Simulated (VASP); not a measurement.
# TiRh3 (Pm-3m) in VASP: notebook, part 2 of 2

VASP 6.6.1. The steps go on from the part before.

## (4) Single point, r2SCAN

This run uses another cell than the first one, of 13.67 Å³/atom.

Contents of POSCAR:

```
TiRh3
1.0
    3.7958999700      0.0000000000      0.0000000000
    0.0000000000      3.7958999700      0.0000000000
    0.0000000000      0.0000000000      3.7958999700
Ti Rh
1 3
Direct
    0.0000000000      0.0000000000      0.0000000000
    0.0000000000      0.5000000000      0.5000000000
    0.5000000000      0.0000000000      0.5000000000
    0.5000000000      0.5000000000      0.0000000000
```

Contents of INCAR.step1:

```
PREC = Accurate
ENCUT = 520
ISMEAR = -1
SIGMA = 0.1
LREAL = F
LASPH = T
NELM = 100
NBANDS = 36
GGA = PE
ALGO = Normal
EDIFF = 1E-4
LWAVE = T
LCHARG = F
```

Contents of INCAR.step2:

```
PREC = Accurate
ENCUT = 520
EDIFF = 1E-7
ISMEAR = -1
SIGMA = 0.1
LREAL = F
LASPH = T
NELM = 100
ALGO = Normal
ISIF = 2
LWAVE = F
LCHARG = F
METAGGA = R2SCAN
LMIXTAU = T
NBANDS = 36
ISTART = 1
```

Contents of KPOINTS:

```
regular mesh
0
Gamma
  9 9 9
```

Potentials or basis: VASP PAW PBE potentials, release 64 (Ti_sv, Rh_pv).

Launch:

```
cat potpaw_PBE.64/Ti_sv/POTCAR potpaw_PBE.64/Rh_pv/POTCAR > POTCAR
cp INCAR.step1 INCAR
mpirun -np 1 vasp_std > vasp.out
cp INCAR.step2 INCAR
mpirun -np 1 vasp_std > vasp.out
```

OUTCAR:

```text
PREC = Accurate
   ENCUT = 520
   EDIFF = 1E-7
   ISMEAR = -1
   LREAL = F
   LASPH = T
   NELM = 100
   ISIF = 2
   METAGGA = R2SCAN
   ISTART = 1

 ion  position               nearest neighbor table
   1  0.000  0.000  0.000-   2 2.68   3 2.68   4 2.68   2 2.68   3 2.68   2 2.68   4 2.68   2 2.68
                             3 2.68   4 2.68   3 2.68   4 2.68
   2  0.000  0.500  0.500-   1 2.68   3 2.68   4 2.68   1 2.68   4 2.68   1 2.68   3 2.68   1 2.68
                             3 2.68   4 2.68   4 2.68   3 2.68
[... 1140 lines left out ...]
  --------------------------------------------------------------------------------------
  -------------------------------------------------------------------------------------
  Total        2.2254543      2.2254543      2.2254543      0.0000000      0.0000000      0.0000000
  in kB       65.1906017     65.1906017     65.1906017      0.0000000      0.0000000      0.0000000
  external PRESSURE =      65.1906017 kB  Pullay stress =       0.0000000 kB

 VOLUME and BASIS-vectors are now :
 -----------------------------------------------------------------------------
  energy-cutoff  :      520.00
  volume of cell :       54.69
      direct lattice vectors                 reciprocal lattice vectors
     3.795899970  0.000000000  0.000000000     0.263442137  0.000000000  0.000000000
     0.000000000  3.795899970  0.000000000     0.000000000  0.263442137  0.000000000
     0.000000000  0.000000000  3.795899970     0.000000000  0.000000000  0.263442137

 POSITION                                       TOTAL-FORCE (eV/Angst)
 -----------------------------------------------------------------------------------
      0.00000      0.00000      0.00000         0.000000      0.000000      0.000000
      0.00000      1.89795      1.89795         0.000000      0.000000      0.000000
      1.89795      0.00000      1.89795         0.000000      0.000000      0.000000
      1.89795      1.89795      0.00000         0.000000      0.000000      0.000000
 -----------------------------------------------------------------------------------
    total drift:                                0.000000      0.000000      0.000000

  FREE ENERGIE OF THE ION-ELECTRON SYSTEM (eV)
  ---------------------------------------------------
  free  energy   TOTEN  =       -88.0870482549 eV

  energy  without entropy=      -87.9800858171  energy(sigma->0) =      -88.03356704
```

OUTCAR.step1:

```text
PREC = Accurate
   ENCUT = 520
   ISMEAR = -1
   LREAL = F
   LASPH = T
[... 1166 lines left out ...]
      0.00000      0.00000      0.00000         0.000000      0.000000      0.000000
      0.00000      1.89795      1.89795         0.000000      0.000000      0.000000
      1.89795      0.00000      1.89795         0.000000      0.000000      0.000000
      1.89795      1.89795      0.00000         0.000000      0.000000      0.000000
 -----------------------------------------------------------------------------------
    total drift:                                0.000000      0.000000      0.000000

  FREE ENERGIE OF THE ION-ELECTRON SYSTEM (eV)
  ---------------------------------------------------
  free  energy   TOTEN  =       -32.0958344189 eV

  energy  without entropy=      -31.9811217513  energy(sigma->0) =      -32.03847809
```

OSZICAR.step1:

```text
N       E                     dE             d eps       ncg     rms          rms(c)
DAV:   1     0.761106850007E+03    0.76111E+03   -0.33074E+04  2520   0.191E+03
DAV:   2     0.924069815112E+01   -0.75187E+03   -0.73326E+03  2596   0.591E+02
DAV:   3    -0.334291800751E+02   -0.42670E+02   -0.40655E+02  3300   0.141E+02
DAV:   4    -0.350447132307E+02   -0.16155E+01   -0.15950E+01  3240   0.232E+01
DAV:   5    -0.350730174235E+02   -0.28304E-01   -0.28296E-01  2988   0.314E+00    0.192E+01
DAV:   6    -0.327303881755E+02    0.23426E+01   -0.10495E+01  3184   0.257E+01    0.953E+00
DAV:   7    -0.327855993512E+02   -0.55211E-01   -0.93817E+00  3164   0.209E+01    0.692E+00
DAV:   8    -0.320944167569E+02    0.69118E+00   -0.14290E+00  3492   0.854E+00    0.195E+00
DAV:   9    -0.321149340308E+02   -0.20517E-01   -0.18397E-01  3412   0.231E+00    0.143E+00
DAV:  10    -0.320972650815E+02    0.17669E-01   -0.11208E-01  3044   0.233E+00    0.276E-01
DAV:  11    -0.320959803753E+02    0.12847E-02   -0.74302E-03  3192   0.615E-01    0.112E-01
DAV:  12    -0.320958317065E+02    0.14867E-03   -0.50593E-04  2592   0.155E-01    0.161E-02
DAV:  13    -0.320958344189E+02   -0.27125E-05   -0.44128E-05  1412   0.575E-02
   1 F= -.32095834E+02 E0= -.32038478E+02  d E =-.114713E+00
```

It took 2.3 min on 1 thread of AMD EPYC 9R45 (Zen 5), shared host; peak memory 0.17 GiB.

What came out:

```yaml
Free_energy: -88.0870 eV
Pressure: 6.5 GPa
Band_gap_on_the_k_mesh: zero (an odd number of electrons rules out a gap without spin polarisation)
```

Levels at points of the mesh, in eV from the Fermi level:
| k point | band 27 | band 28 | band 29 | band 30 | band 31 | band 32 |
| --- | --- | --- | --- | --- | --- | --- |
| (0.00, 0.00, 0.00) | 1.40 | 1.40 | 1.40 | 2.83 | 2.83 | 3.46 |

Caveat: the cell stands under pressure; the PAW data sets were made with another functional, which shifts forces and pressure a little.

## (5) Single point, r2SCAN

This run uses another cell than the first one, of 13.95 Å³/atom.

Contents of POSCAR:

```
TiRh3
1.0
    3.8215487171      0.0000000000      0.0000000000
    0.0000000000      3.8215487171      0.0000000000
    0.0000000000      0.0000000000      3.8215487171
Ti Rh
1 3
Direct
    0.0000000000      0.0000000000      0.0000000000
    0.0000000000      0.5000000000      0.5000000000
    0.5000000000      0.0000000000      0.5000000000
    0.5000000000      0.5000000000      0.0000000000
```

Contents of INCAR.step1:

```
SYSTEM = TiRh3
PREC = Accurate ; ENCUT = 520
ISMEAR = -1 ; SIGMA = 0.1
LREAL = .FALSE. ; LASPH = .TRUE.
NELM = 100 ; NBANDS = 36
GGA = PE ; ALGO = Normal
EDIFF = 1E-4 ; LWAVE = .TRUE.
LCHARG = .FALSE.
```

Contents of INCAR.step2:

```
SYSTEM = TiRh3
PREC = Accurate ; ENCUT = 520
EDIFF = 1E-6 ; ISMEAR = -1
SIGMA = 0.1 ; LREAL = .FALSE.
LASPH = .TRUE. ; NELM = 100
ALGO = Normal ; ISIF = 2
LWAVE = .FALSE. ; LCHARG = .TRUE.
METAGGA = R2SCAN ; LMIXTAU = .TRUE.
LELF = .TRUE. ; LVHAR = .TRUE.
NBANDS = 36 ; ISTART = 1
```

Contents of KPOINTS:

```
Automatic mesh
0
G
  8 8 8
  0 0 0
```

Launch:

```
cat potpaw_PBE.64/Ti_sv/POTCAR potpaw_PBE.64/Rh_pv/POTCAR > POTCAR
cp INCAR.step1 INCAR
mpirun -np 1 vasp_std > vasp.out
cp INCAR.step2 INCAR
mpirun -np 1 vasp_std > vasp.out
```

It took 1.8 min on 1 thread of AMD EPYC 9R45 (Zen 5), shared host; peak memory 0.17 GiB.

It converged, with:

| Quantity | Value |
| --- | --- |
| Free energy | -88.1175 eV |
| Pressure | 1.1 GPa |
| Band gap on the k mesh | zero (an odd number of electrons rules out a gap without spin polarisation) |

Levels at points of the mesh, in eV from the Fermi level:
```csv
k point,band 26,band 27,band 28,band 29,band 30,band 31,band 32,band 33
"(0.00, 0.00, 0.00)",0.83,1.36,1.36,1.36,2.76,2.76,3.38,3.38
"(0.50, 0.00, 0.00)",-1.20,-1.20,-1.00,-0.01,1.10,1.10,1.37,1.84
"(0.50, 0.50, 0.00)",-1.67,-1.67,-1.18,-0.89,-0.77,1.51,1.51,1.70
"(0.50, 0.50, 0.50)",0.91,0.91,0.91,1.05,1.05,1.05,1.16,2.59
```

Caveat: the PAW data sets were made with another functional, which shifts forces and pressure a little.

## (6) Single point, r2SCAN

This run uses another cell than the first one, of 13.95 Å³/atom.

Contents of POSCAR:

```
TiRh3
1.0
    3.8215487200      0.0000000000      0.0000000000
    0.0000000000      3.8215487200      0.0000000000
    0.0000000000      0.0000000000      3.8215487200
Ti Rh
1 3
Direct
    0.0000000000      0.0000000000      0.0000000000
    0.0000000000      0.5000000000      0.5000000000
    0.5000000000      0.0000000000      0.5000000000
    0.5000000000      0.5000000000      0.0000000000
```

Contents of INCAR.step1:

```
SYSTEM = TiRh3
PREC = Accurate
ENCUT = 520
ISMEAR = -1
SIGMA = 0.1
LREAL = .False.
LASPH = .True.
NELM = 60
NBANDS = 36
GGA = PE
ALGO = Normal
EDIFF = 1E-4
LWAVE = .True.
LCHARG = .False.
```

Contents of INCAR.step2:

```
SYSTEM = TiRh3
PREC = Accurate
ENCUT = 520
EDIFF = 1E-6
ISMEAR = -1
SIGMA = 0.1
LREAL = .False.
LASPH = .True.
NELM = 60
ALGO = Normal
ISIF = 2
LWAVE = .False.
LCHARG = .False.
METAGGA = R2SCAN
LMIXTAU = .True.
NBANDS = 36
ISTART = 1
```

Contents of KPOINTS:

```
Automatic mesh
0
Gamma
  9 9 9
  0 0 0
```

Potentials or basis: VASP PAW PBE potentials, release 64 (Ti_sv, Rh_pv).

Launch:

```
cat potpaw_PBE.64/Ti_sv/POTCAR potpaw_PBE.64/Rh_pv/POTCAR > POTCAR
cp INCAR.step1 INCAR
mpirun -np 1 vasp_std > vasp.out
cp INCAR.step2 INCAR
mpirun -np 1 vasp_std > vasp.out
```

It took 1.8 min on 1 thread of AMD EPYC 9R45 (Zen 5), shared host; peak memory 0.17 GiB.

The run converged. Its results:

- Free energy: -88.1140 eV
- Pressure: 1.1 GPa
- Band gap on the k mesh: zero (an odd number of electrons rules out a gap without spin polarisation)

Levels at points of the mesh, in eV from the Fermi level:
| k point | band 26 | band 27 | band 28 | band 29 | band 30 | band 31 | band 32 | band 33 |
| --- | --- | --- | --- | --- | --- | --- | --- | --- |
| (0.00, 0.00, 0.00) | 0.82 | 1.35 | 1.35 | 1.35 | 2.75 | 2.75 | 3.37 | 3.37 |

Caveat: the PAW data sets were made with another functional, which shifts forces and pressure a little.

## (7) Overview

| cell | k mesh | gap on the mesh (eV) | pressure (GPa) |
| --- | --- | --- | --- |
| a = 3.744 Å, 4 atoms | 9 × 9 × 9 | none | 19.4 |
| a = 3.770 Å, 4 atoms | 9 × 9 × 9 | none | 12.6 |
| a = 3.796 Å, 4 atoms | 9 × 9 × 9 | none | 6.5 |
| a = 3.822 Å, 4 atoms | 8 × 8 × 8 | none | 1.1 |
| a = 3.822 Å, 4 atoms | 9 × 9 × 9 | none | 1.1 |

Alike in all rows: task single point; level r2SCAN; potentials or basis VASP PAW PBE potentials, release 64 (Ti_sv, Rh_pv); no spin polarisation; cutoff (eV) 520; smearing fermi-dirac 0.1 eV.

Caveats: the PAW data sets were made with another functional, which shifts forces and pressure a little; the cell stands under pressure (at least some runs).

Absolute energies hang on the potentials; compare differences alone.
